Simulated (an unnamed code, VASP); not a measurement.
# Cross-check of EuS between VASP and the unnamed code

Aim: how closely do two programs agree when they are given the same cell, functional and k mesh? The cell comes out of the VASP series on this material, whose earlier steps may have relaxed, scaled or displaced it; both programs get it as it stands.

Method: plane waves, with VASP 6.6.1 beside it; relaxation of cell and atoms at PBE and relaxation of cell and atoms at PBEsol, DFT+U, in the unnamed code.

## (1) The structure

Symmetry: Fm-3m, No. 225, cubic system. Conventional cell: a = 5.828 Å, b = 5.828 Å, c = 5.828 Å, α = 90.00°, β = 90.00°, γ = 90.00°. Eu has 6 S at 2.91 Å nearest. Nearest to S lie 6 Eu at 2.91 Å. Farther neighbours and most contacts between anions are not listed.

As a file:

```xyz
2
Lattice="0.0000 2.9141 2.9141 2.9141 0.0000 2.9141 2.9141 2.9141 0.0000" Properties=species:S:1:pos:R:3 pbc="T T T"
Eu    0.0000    0.0000    0.0000
S     2.9141    2.9141    2.9141
```

## (2) VASP: relaxation of cell and atoms, PBE

The relaxed volume is the usual yardstick between codes: its relative difference is about their pressure difference at one cell divided by the bulk modulus.

Lines of VASP's logs that name or quote its potential files are left out.

Input file INCAR:

```
SYSTEM = EuS
PREC = Accurate
ENCUT = 450
EDIFF = 1E-06
NELM = 150
ISMEAR = 1
SIGMA = 0.15
LREAL = .FALSE.
ALGO = Normal
GGA = PE
NBANDS = 18
ISPIN = 2
MAGMOM = 7 0
LMAXMIX = 6
AMIX = 0.2
BMIX = 1E-04
AMIX_MAG = 0.8
BMIX_MAG = 1E-04
LORBIT = 11
LWAVE = .FALSE.
LCHARG = .FALSE.
KPAR = 4
IBRION = 2
NSW = 50
ISIF = 3
EDIFFG = -0.006
```

Input file POSCAR:

```
EuS
1.0
    0.0000000000      2.9140673945      2.9140673945
    2.9140673945      0.0000000000      2.9140673945
    2.9140673945      2.9140673945      0.0000000000
Eu S
1 1
Direct
    0.0000000000      0.0000000000      0.0000000000
    0.5000000000      0.5000000000      0.5000000000
```

Input file KPOINTS:

```
Automatic mesh
0
Gamma
14 14 14
0 0 0
```

PAW data sets: Eu and S (PBE family, release 64).

Command:

```console
mpirun -np 4 vasp_std
```

Numbers of over 12 decimals in the logs are rounded to 6 here.

Log:

```text
[banner, memory and clock lines left out]
running    4 mpi-ranks, on    1 nodes
 distrk:  each k-point on    1 cores,    4 groups
 distr:  one band on    1 cores,    1 groups

 POSCAR found type information on POSCAR EuS
 POSCAR found :  2 types and       2 ions
 LDA part: xc-table for (Slater+PW92), standard interpolation
 POSCAR, INCAR and KPOINTS ok, starting setup
 FFT: planning ... GRIDC
 FFT: planning ... GRID_SOFT
 FFT: planning ... GRID
 WAVECAR not read
 entering main loop
       N       E                     dE             d eps       ncg     rms          rms(c)
DAV:   1     0.138898227295E+03    0.13890E+03   -0.83691E+03  9034   0.481E+03
DAV:   2     0.683312844132E+01   -0.13207E+03   -0.11913E+03  9686   0.323E+02
DAV:   3    -0.155687444495E+02   -0.22402E+02   -0.21865E+02 11136   0.141E+02
DAV:   4    -0.174381119637E+02   -0.18694E+01   -0.18605E+01 14124   0.310E+01
DAV:   5    -0.175447600448E+02   -0.10665E+00   -0.10643E+00 13790   0.789E+00    0.315E+01
DAV:   6    -0.199273671118E+02   -0.23826E+01   -0.92344E-01 11306   0.167E+01    0.183E+01
DAV:   7    -0.199034000900E+02    0.23967E-01   -0.11114E+00 11936   0.173E+01    0.136E+01
DAV:   8    -0.199028989351E+02    0.50115E-03   -0.12369E-01 13518   0.489E+00    0.108E+01
DAV:   9    -0.199149961747E+02   -0.12097E-01   -0.13555E-01 11200   0.424E+00    0.247E+00
DAV:  10    -0.199088971649E+02    0.60990E-02   -0.56049E-02 12680   0.369E+00    0.114E+00
DAV:  11    -0.199065390132E+02    0.23582E-02   -0.85298E-03 13190   0.136E+00    0.500E-01
DAV:  12    -0.199060319674E+02    0.50705E-03   -0.23817E-03 13280   0.380E-01    0.344E-01
DAV:  13    -0.199060701682E+02   -0.38201E-04   -0.46009E-04 14298   0.224E-01    0.231E-01
DAV:  14    -0.199060637918E+02    0.63763E-05   -0.22408E-04 13832   0.232E-01    0.841E-02
DAV:  15    -0.199060659328E+02   -0.21410E-05   -0.11416E-05 12096   0.505E-02    0.455E-02
DAV:  16    -0.199060668742E+02   -0.94141E-06   -0.47794E-06 12300   0.232E-02
   1 F= -.19906067E+02 E0= -.19916144E+02  d E =-.199061E+02  mag=     6.9688
[...]
2 F= -.19906117E+02 E0= -.19916128E+02  d E =-.502261E-04  mag=     6.9673
[...]
3 F= -.19906116E+02 E0= -.19916144E+02  d E =-.489147E-04  mag=     6.9676
 curvature:  -0.13 expect dE=-0.188E-04 dE for cont linesearch -0.188E-04
 ZBRENT: interpolating
 opt :   0.3395  next Energy=   -19.906084 (dE=-0.171E-04)
 bond charge predicted
       N       E                     dE             d eps       ncg     rms          rms(c)
DAV:   1    -0.199072029467E+02   -0.10862E-02   -0.83559E-03 10656   0.122E+00    0.530E-01
DAV:   2    -0.199061928208E+02    0.10101E-02   -0.11778E-02 10786   0.201E+00    0.354E-01
DAV:   3    -0.199061195953E+02    0.73225E-04   -0.85117E-04 11594   0.531E-01    0.877E-02
DAV:   4    -0.199061060916E+02    0.13504E-04   -0.89910E-05 13390   0.107E-01    0.561E-02
DAV:   5    -0.199061000780E+02    0.60136E-05   -0.15786E-05 12674   0.362E-02    0.486E-02
DAV:   6    -0.199060981023E+02    0.19757E-05   -0.27090E-06  9772   0.148E-02    0.340E-02
DAV:   7    -0.199060971060E+02    0.99638E-06   -0.66376E-06 11638   0.188E-02
   4 F= -.19906097E+02 E0= -.19916152E+02  d E =-.302317E-04  mag=     6.9685
 curvature:  -0.12 expect dE=-0.473E-07 dE for cont linesearch -0.473E-07
 trial: gam= 0.00000 g(F)=  0.211E-60 g(S)=  0.392E-06 ort =-0.628E-05 (trialstep = 0.868E+00)
 search vector abs. value=  0.392E-06
 reached required accuracy - stopping structural energy minimisation
```

Hardware: 4 MPI ranks of AMD EPYC 7R43 (Zen 3), shared host.

Parts of OUTCAR (step 2):

```text
ion  position               nearest neighbor table
   1  0.000  0.000  0.000-   2 2.91   2 2.91   2 2.91   2 2.91   2 2.91   2 2.91
   2  0.500  0.500  0.500-   1 2.91   1 2.91   1 2.91   1 2.91   1 2.91   1 2.91

  LATTYP: Found a face centered cubic cell.
 ALAT       =     5.8281347890

 Subroutine GETGRP returns: Found 48 space group operations
 (whereof 48 operations were pure point group operations)

The static configuration has the point symmetry O_h .

 Found    104 irreducible k-points:

   k-points           NKPTS =    104   k-points in BZ     NKDIM =    104   number of bands    NBANDS=     18

   dimension x,y,z NGX =    30 NGY =   30 NGZ =   30
   dimension x,y,z NGXF=    60 NGYF=   60 NGZF=   60

   ENCUT  =  450.0 eV  33.07 Ry    5.75 a.u.   7.13  7.13  7.13*2*pi/ulx,y,z

   NELECT =      23.0000    total number of electrons

 k-points in reciprocal lattice and weights: Automatic mesh
   0.00000000  0.00000000  0.00000000       0.000
   0.07142857  0.00000000  0.00000000       0.003
   0.14285714  0.00000000  0.00000000       0.003
   0.21428571  0.00000000  0.00000000       0.003
   0.28571429  0.00000000  0.00000000       0.003
   0.35714286  0.00000000  0.00000000       0.003
   0.42857143  0.00000000  0.00000000       0.003
   0.50000000  0.00000000  0.00000000       0.001
   0.07142857  0.07142857  0.00000000       0.002
[...]
-0.28571429  0.42857143  0.21428571       0.009
  -0.28571429  0.50000000  0.21428571       0.004

 average (electrostatic) potential at core
       1 -38.2221       2 -87.3195

 E-fermi :   4.6294

 spin component 1
 k-point     1 :       0.0000    0.0000    0.0000
  band No.  band energies     occupation
    ...
      8       1.8740      1.00000
      9       4.2822      1.00254
     10       4.4646      1.03259
     11       4.4646      1.03259
     12       4.4646      1.03259
     13       4.8282     -0.03410
     14       4.8282     -0.03410
     15       4.8282     -0.03410
     16       5.7035     -0.00000
     17       5.7035     -0.00000
    ...

 k-point     2 :       0.0714    0.0000    0.0000
  band No.  band energies     occupation
    ...
      8       1.7948      1.00000
      9       4.2772      1.00222
     10       4.4507      1.03528
     11       4.4507      1.03528
     12       4.4648      1.03250
     13       4.7203      0.07748
     14       4.7538      0.00292
     15       4.7538      0.00292
     16       5.7689     -0.00000
     17       5.8200     -0.00000
    ...

 k-point     3 :       0.1429    0.0000    0.0000
  band No.  band energies     occupation
    ...
     11       4.4181      1.03144
     12       4.4656      1.03224
     13       4.5848      0.73987
     14       4.6261      0.51861
     15       4.6261      0.51860
     16       5.8891     -0.00000
     17       6.1175     -0.00000
     18       6.1175     -0.00000

 k-point     4 :       0.2143    0.0000    0.0000
  band No.  band energies     occupation
    ...
     11       4.3819      1.02077
     12       4.4666      1.03187
     13       4.5060      0.99565
     14       4.5277      0.95191
     15       4.5277      0.95191
     16       6.0844     -0.00000
     17       6.5524     -0.00000
     18       6.5524     -0.00000

 k-point     5 :       0.2857    0.0000    0.0000
  band No.  band energies     occupation
    ...
     11       4.3513      1.01244
     12       4.4661      1.03207
     13       4.4661      1.03207
     14       4.4677      1.03143
     15       4.4697      1.03063
     16       6.3755     -0.00000
     17       7.0991     -0.00000
     18       7.0991     -0.00000

 k-point     6 :       0.3571    0.0000    0.0000
  band No.  band energies     occupation
    ...
     11       4.3293      1.00798
     12       4.4307      1.03411
     13       4.4307      1.03411
     14       4.4567      1.03455
     15       4.4688      1.03101
     16       6.7840     -0.00000
     17       7.7102      0.00000
     18       7.7102      0.00000

  Total        0.0023271      0.0023271      0.0023271     -0.0000000     -0.0000000     -0.0000000
  in kB        0.0754046      0.0754046      0.0754046     -0.0000000     -0.0000000     -0.0000000
  external PRESSURE =       0.0754046 kB  Pullay stress =       0.0000000 kB

  energy-cutoff  :      450.00
  volume of cell :       49.45
      direct lattice vectors                 reciprocal lattice vectors
     0.000000000  2.913177297  2.913177297    -0.171633907  0.171633907  0.171633907
     2.913177297  0.000000000  2.913177297     0.171633907 -0.171633907  0.171633907
     2.913177297  2.913177297 -0.000000000     0.171633907  0.171633907 -0.171633907

 POSITION                                       TOTAL-FORCE (eV/Angst)
 -----------------------------------------------------------------------------------
      0.00000      0.00000      0.00000        -0.000000      0.000000      0.000000
      2.91318      2.91318      2.91318         0.000000     -0.000000     -0.000000
 -----------------------------------------------------------------------------------
    total drift:                               -0.000000      0.000000      0.000000

  FREE ENERGIE OF THE ION-ELECTRON SYSTEM (eV)
  ---------------------------------------------------
  free  energy   TOTEN  =       -19.9060971060 eV

  energy  without entropy=      -19.9362613239  energy(sigma->0) =      -19.91615185

 reached required accuracy - stopping structural energy minimisation

 total charge
# of ion       s       p       d       f       tot
--------------------------------------------------
    1        2.030   5.758   0.350   6.630  14.768
    2        1.317   2.449   0.000   0.000   3.766
--------------------------------------------------
tot          3.347   8.207   0.350   6.630  18.535

 magnetization (x)
# of ion       s       p       d       f       tot
--------------------------------------------------
    1       -0.014  -0.112   0.104   6.593   6.570
    2       -0.008  -0.072   0.000   0.000  -0.080
--------------------------------------------------
tot         -0.022  -0.185   0.104   6.593   6.490

[... 6 further parts left out ...]
```

CONTCAR:

```
EuS
   1.00000000000000
     0.0000000000000000    2.9131772965393252    2.9131772965393252
     2.9131772965393252    0.0000000000000000    2.9131772965393252
     2.9131772965393252    2.9131772965393252   -0.0000000000000000
  Eu              S
     1     1
Direct
     0.0000000000000000    0.0000000000000000    0.0000000000000000
     0.5000000000000000    0.5000000000000000    0.5000000000000000
```

The cell holds one magnetic atom, so no antiferromagnetic order fits into it. Without U or exact exchange the f electrons of Eu come out too delocalised, which can shrink the cell and pin f bands at the Fermi level. LASPH is off, so gradient terms of the non-spherical density inside the spheres are left out; for open d or f shells this can shift gaps and moments.

(Continued in part 2 of 2.)

[Lines on the potential files, build, host, timing and source positions are cut from VASP's logs without a mark.]

[Logs are printed without paths, hosts, clocks, repeated set-up lines and the standing remarks that a program may print on its own settings, such as how far it seeks lower states.]

[Hosts, paths, dates, database ids (printed as entryN), source tags and the programs' standing remarks are cut or masked in the printed files.]
